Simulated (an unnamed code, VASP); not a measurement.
# SnSe: VASP beside the unnamed code, part 3 of 3

Wanted: the spread between two codes on one cell, functional and k mesh. The cell is taken from a series of runs on this material, whose earlier steps may have relaxed, scaled, displaced or heated it; both programs get it as it stands.

VASP 6.6.1 and the unnamed code.

So far: The starting structure; the unnamed code: zone-centre phonons, PBE; VASP: zone-centre phonons, PBE.

## Step 3: VASP: zone-centre phonons, PBE (continued)

Level of this step: PBE; plane waves and PAW (Sn_d, Se) (VASP).

Numbers of over 12 decimals in the logs are rounded to 6 here.

OUTCAR, selected parts (step 3):

```text
ion  position               nearest neighbor table
   1  0.121  0.250  0.117-   5 2.79   6 2.82   6 2.82   4 3.71   4 3.71
   2  0.379  0.750  0.617-   6 2.79   5 2.82   5 2.82   3 3.71   3 3.71
   3  0.621  0.250  0.383-   7 2.79   8 2.82   8 2.82   2 3.71   2 3.71
   4  0.879  0.750  0.883-   8 2.79   7 2.82   7 2.82   1 3.71   1 3.71
   5  0.355  0.250  0.024-   1 2.79   2 2.82   2 2.82
   6  0.145  0.750  0.524-   2 2.79   1 2.82   1 2.82
   7  0.855  0.250  0.476-   3 2.79   4 2.82   4 2.82
   8  0.645  0.750  0.976-   4 2.79   3 2.82   3 2.82

  LATTYP: Found a simple orthorhombic cell.
 ALAT       =     4.2066748068
 B/A-ratio  =     1.0857082675
 C/A-ratio  =     2.8038007437

 Subroutine GETGRP returns: Found  8 space group operations
 (whereof  2 operations were pure point group operations)

The static configuration has the point symmetry S_2 .
 The point group associated with its full space group is D_2h.

 Found     48 irreducible k-points:

   k-points           NKPTS =     48   k-points in BZ     NKDIM =     48   number of bands    NBANDS=     49

   dimension x,y,z NGX =    90 NGY =   32 NGZ =   36
   dimension x,y,z NGXF=   180 NGYF=   64 NGZF=   72

   ENCUT  =  500.0 eV  36.75 Ry    6.06 a.u.  21.50  7.67  8.33*2*pi/ulx,y,z

   NELECT =      80.0000    total number of electrons

 k-points in reciprocal lattice and weights: Automatic mesh
   0.00000000  0.00000000  0.00000000       0.007
   0.25000000  0.00000000  0.00000000       0.014
   0.50000000  0.00000000  0.00000000       0.007
   0.00000000  0.16666667  0.00000000       0.014
   0.25000000  0.16666667  0.00000000       0.028
   0.50000000  0.16666667  0.00000000       0.014
   0.00000000  0.33333333  0.00000000       0.014
   0.25000000  0.33333333  0.00000000       0.028
   0.50000000  0.33333333  0.00000000       0.014
[...]
0.25000000  0.50000000  0.50000000       0.014
   0.50000000  0.50000000  0.50000000       0.007

 average (electrostatic) potential at core
       1-102.1019       2-102.1019       3-102.1019       4-102.1019       5 -53.1931
       6 -53.1931       7 -53.1931       8 -53.1931

 Eigenvectors and eigenvalues of the dynamical matrix
 ----------------------------------------------------

   1 f  =    5.412519 THz    34.007862 2PiTHz  180.542212 cm-1    22.384371 meV
             X         Y         Z           dx          dy          dz
      1.432553  1.051669  0.532918    -0.294018   -0.000000   -0.067935
      4.464786  3.155006  2.816529    -0.294018   -0.000000    0.067935
      7.329892  1.051669  1.750693     0.294018    0.000000   -0.067935
     10.362125  3.155006  4.034304     0.294018    0.000000    0.067935
      4.185659  1.051669  0.109232     0.384898    0.000000   -0.103881
      1.711680  3.155006  2.392842     0.384898    0.000000    0.103881
     10.082998  1.051669  2.174379    -0.384898   -0.000000   -0.103881
      7.609019  3.155006  4.457990    -0.384898   -0.000000    0.103881

   2 f  =    4.328223 THz    27.195025 2PiTHz  144.373969 cm-1    17.900083 meV
             X         Y         Z           dx          dy          dz
      1.432553  1.051669  0.532918     0.059487   -0.000000   -0.257648
      4.464786  3.155006  2.816529     0.059487   -0.000000    0.257648
      7.329892  1.051669  1.750693    -0.059487    0.000000   -0.257648
     10.362125  3.155006  4.034304    -0.059487   -0.000000    0.257648
      4.185659  1.051669  0.109232    -0.110606    0.000000   -0.409689
      1.711680  3.155006  2.392842    -0.110606    0.000000    0.409689
     10.082998  1.051669  2.174379     0.110606    0.000000   -0.409689
      7.609019  3.155006  4.457990     0.110606   -0.000000    0.409689

   3 f  =    4.291461 THz    26.964042 2PiTHz  143.147717 cm-1    17.748047 meV
             X         Y         Z           dx          dy          dz
      1.432553  1.051669  0.532918     0.295832   -0.000000    0.006620
      4.464786  3.155006  2.816529    -0.295832    0.000000    0.006620
      7.329892  1.051669  1.750693    -0.295832   -0.000000    0.006620
     10.362125  3.155006  4.034304     0.295832   -0.000000    0.006620
      4.185659  1.051669  0.109232    -0.402959   -0.000000   -0.007987
      1.711680  3.155006  2.392842     0.402959    0.000000   -0.007987
     10.082998  1.051669  2.174379     0.402959   -0.000000   -0.007987
      7.609019  3.155006  4.457990    -0.402959    0.000000   -0.007987

   4 f  =    4.274395 THz    26.856819 2PiTHz  142.578484 cm-1    17.677471 meV
             X         Y         Z           dx          dy          dz
      1.432553  1.051669  0.532918    -0.124298   -0.000000   -0.246756
      4.464786  3.155006  2.816529    -0.124298   -0.000000    0.246756
      7.329892  1.051669  1.750693    -0.124298   -0.000000    0.246756
     10.362125  3.155006  4.034304    -0.124298    0.000000   -0.246756
      4.185659  1.051669  0.109232     0.152360    0.000000   -0.387876
      1.711680  3.155006  2.392842     0.152360    0.000000    0.387876
     10.082998  1.051669  2.174379     0.152360   -0.000000    0.387876
      7.609019  3.155006  4.457990     0.152360    0.000000   -0.387876

   5 f  =    4.185440 THz    26.297898 2PiTHz  139.611266 cm-1    17.309583 meV
             X         Y         Z           dx          dy          dz
      1.432553  1.051669  0.532918     0.285821    0.000000    0.071311
      4.464786  3.155006  2.816529    -0.285821   -0.000000    0.071311
      7.329892  1.051669  1.750693     0.285821    0.000000   -0.071311
     10.362125  3.155006  4.034304    -0.285821   -0.000000   -0.071311
      4.185659  1.051669  0.109232    -0.402165    0.000000   -0.038532
      1.711680  3.155006  2.392842     0.402165   -0.000000   -0.038532
     10.082998  1.051669  2.174379    -0.402165    0.000000    0.038532
      7.609019  3.155006  4.457990     0.402165   -0.000000    0.038532

   6 f  =    3.996420 THz    25.110247 2PiTHz  133.306218 cm-1    16.527857 meV
             X         Y         Z           dx          dy          dz
      1.432553  1.051669  0.532918     0.084351   -0.000000    0.281748
      4.464786  3.155006  2.816529    -0.084351    0.000000    0.281748
      7.329892  1.051669  1.750693     0.084351   -0.000000   -0.281748
     10.362125  3.155006  4.034304    -0.084351    0.000000   -0.281748
      4.185659  1.051669  0.109232     0.146035   -0.000000   -0.377064
      1.711680  3.155006  2.392842    -0.146035    0.000000   -0.377064
     10.082998  1.051669  2.174379     0.146035   -0.000000    0.377064
      7.609019  3.155006  4.457990    -0.146035    0.000000    0.377064

   7 f  =    3.964621 THz    24.910449 2PiTHz  132.245522 cm-1    16.396348 meV
             X         Y         Z           dx          dy          dz
      1.432553  1.051669  0.532918    -0.290096   -0.000000    0.081275
      4.464786  3.155006  2.816529    -0.290096    0.000000   -0.081275
      7.329892  1.051669  1.750693    -0.290096    0.000000   -0.081275
     10.362125  3.155006  4.034304    -0.290096   -0.000000    0.081275
      4.185659  1.051669  0.109232     0.355656   -0.000000    0.180963
      1.711680  3.155006  2.392842     0.355656    0.000000   -0.180963
     10.082998  1.051669  2.174379     0.355656    0.000000   -0.180963
      7.609019  3.155006  4.457990     0.355656   -0.000000    0.180963

   8 f  =    3.834567 THz    24.093295 2PiTHz  127.907390 cm-1    15.858488 meV
             X         Y         Z           dx          dy          dz
      1.432553  1.051669  0.532918    -0.104097   -0.000000   -0.303793
      4.464786  3.155006  2.816529     0.104097    0.000000   -0.303793
      7.329892  1.051669  1.750693     0.104097   -0.000000   -0.303793
     10.362125  3.155006  4.034304    -0.104097    0.000000   -0.303793
      4.185659  1.051669  0.109232    -0.088803   -0.000000    0.372811
      1.711680  3.155006  2.392842     0.088803    0.000000    0.372811
     10.082998  1.051669  2.174379     0.088803   -0.000000    0.372811
      7.609019  3.155006  4.457990    -0.088803    0.000000    0.372811

   9 f  =    3.792806 THz    23.830905 2PiTHz  126.514400 cm-1    15.685779 meV
             X         Y         Z           dx          dy          dz
      1.432553  1.051669  0.532918    -0.000000    0.211611   -0.000000
      4.464786  3.155006  2.816529     0.000000   -0.211611   -0.000000
      7.329892  1.051669  1.750693     0.000000    0.211611   -0.000000
     10.362125  3.155006  4.034304     0.000000   -0.211611   -0.000000
      4.185659  1.051669  0.109232     0.000000    0.453013    0.000000
      1.711680  3.155006  2.392842    -0.000000   -0.453013    0.000000
     10.082998  1.051669  2.174379     0.000000    0.453013    0.000000
      7.609019  3.155006  4.457990    -0.000000   -0.453013    0.000000

  10 f  =    3.623932 THz    22.769839 2PiTHz  120.881373 cm-1    14.987373 meV
             X         Y         Z           dx          dy          dz
      1.432553  1.051669  0.532918     0.000000   -0.214552   -0.000000
      4.464786  3.155006  2.816529    -0.000000    0.214552    0.000000
      7.329892  1.051669  1.750693     0.000000    0.214552   -0.000000
     10.362125  3.155006  4.034304     0.000000   -0.214552   -0.000000
      4.185659  1.051669  0.109232    -0.000000   -0.451628   -0.000000
      1.711680  3.155006  2.392842    -0.000000    0.451628    0.000000
     10.082998  1.051669  2.174379    -0.000000    0.451628    0.000000
      7.609019  3.155006  4.457990    -0.000000   -0.451628    0.000000

  11 f  =    3.274335 THz    20.573251 2PiTHz  109.220046 cm-1    13.541554 meV
             X         Y         Z           dx          dy          dz
      1.432553  1.051669  0.532918     0.000000    0.311412   -0.000000
      4.464786  3.155006  2.816529    -0.000000    0.311412    0.000000
      7.329892  1.051669  1.750693     0.000000   -0.311412   -0.000000
     10.362125  3.155006  4.034304    -0.000000   -0.311412   -0.000000
    [... 145 further lines ...]
     10.082998  1.051669  2.174379     0.000000    0.316383   -0.000000
      7.609019  3.155006  4.457990     0.000000    0.316383   -0.000000

 ELASTIC MODULI CONTR FROM IONIC RELAXATION (kBar)
 Direction    XX          YY          ZZ          XY          YZ          ZX
 --------------------------------------------------------------------------------
 XX        -671.5361    -96.6212    -57.9733      0.0000      0.0000     -0.0000
 YY         -96.6212   -154.3775   -216.9730      0.0000     -0.0000     -0.0000
 ZZ         -57.9733   -216.9730   -408.5035      0.0000     -0.0000     -0.0000
 XY           0.0000      0.0000      0.0000    -59.2390     -0.0000     -0.0000
 YZ           0.0000     -0.0000     -0.0000     -0.0000   -215.0908      0.0000
 ZX          -0.0000     -0.0000     -0.0000     -0.0000      0.0000    -48.5476
 --------------------------------------------------------------------------------
```

## Step 4: Comparison

Known differences besides the potentials themselves: fixed occupations in the unnamed code, narrow Gaussian smearing in VASP; the data sets hold 120 valence electrons in the unnamed code (on its default PAW (the set named soft_2) files) and 80 in VASP; the cutoff is 420 eV in the unnamed code and 500 eV in VASP. Total energies have different zeros and are not compared.

The two programs side by side:

```csv
quantity,unnamed code,VASP,difference
optical mode 1 (cm⁻¹),26.3,26.4,-0.1
optical mode 2 (cm⁻¹),27.7,27.6,+0.1
optical mode 3 (cm⁻¹),45.5,45.4,+0.1
optical mode 4 (cm⁻¹),48.5,48.6,-0.1
optical mode 5 (cm⁻¹),51.7,52.1,-0.72 %
optical mode 6 (cm⁻¹),55.8,56.0,-0.34 %
optical mode 7 (cm⁻¹),59.0,58.7,+0.53 %
optical mode 8 (cm⁻¹),67.2,67.4,-0.32 %
optical mode 9 (cm⁻¹),69.4,68.8,+0.94 %
optical mode 10 (cm⁻¹),101.1,101.9,-0.74 %
optical mode 11 (cm⁻¹),108.1,109.2,-0.99 %
optical mode 12 (cm⁻¹),120.3,120.9,-0.50 %
optical mode 13 (cm⁻¹),125.4,126.5,-0.87 %
optical mode 14 (cm⁻¹),127.2,127.9,-0.58 %
optical mode 15 (cm⁻¹),131.2,132.2,-0.82 %
optical mode 16 (cm⁻¹),132.7,133.3,-0.47 %
optical mode 17 (cm⁻¹),139.0,139.6,-0.41 %
optical mode 18 (cm⁻¹),141.7,142.6,-0.62 %
optical mode 19 (cm⁻¹),142.5,143.1,-0.45 %
optical mode 20 (cm⁻¹),143.3,144.4,-0.76 %
optical mode 21 (cm⁻¹),179.1,180.5,-0.81 %
```

Modes are paired by rising frequency, not by their patterns, so a pair may set unlike modes beside each other; they are those without the splitting of longitudinal modes.

## Step 5: Results

* r.m.s. difference of the optical zone-centre modes, each program's sorted by frequency (zone-centre phonons, PBE): 0.73 cm⁻¹
* difference in optical mode 11 (zone-centre phonons, PBE): -1.0 %

In words: The r.m.s. difference of the optical zone-centre modes, each program's sorted by frequency is 0.73 cm⁻¹ (zone-centre phonons, PBE). The data sets hold unlike numbers of valence electrons (120 in the unnamed code and 80 in VASP), so part of the differences may come from the potentials. Among the rows given in per cent, the largest difference of the zone-centre phonons, PBE pair is in optical mode 11, -1.0 %. How closely two codes agree says nothing of how well the functional describes the real material.

What the underlying runs cost (DFPT phonons, PBE, SnSe, 8 atoms, k-mesh 4×6×6), on shared hosts:

| program | cutoff | hardware | wall time |
| --- | --- | --- | --- |
| VASP | 500 eV | 2 MPI ranks of Intel Xeon Platinum 8488C (Sapphire Rapids) | not given |
| unnamed code | 420 eV | 1 × NVIDIA GB200 with 16 threads of Arm Neoverse V2 | 7.1 s |

[Lines on the potential files, build, host, timing and source positions are cut from VASP's logs without a mark.]

[Logs are printed without paths, hosts, clocks, repeated set-up lines and the standing remarks that a program may print on its own settings, such as how far it seeks lower states.]

[Hosts, paths, dates, database ids (printed as entryN), source tags and the programs' standing remarks are cut or masked in the printed files.]

[VASP runs that did not converge can be left out without a line of their own.]
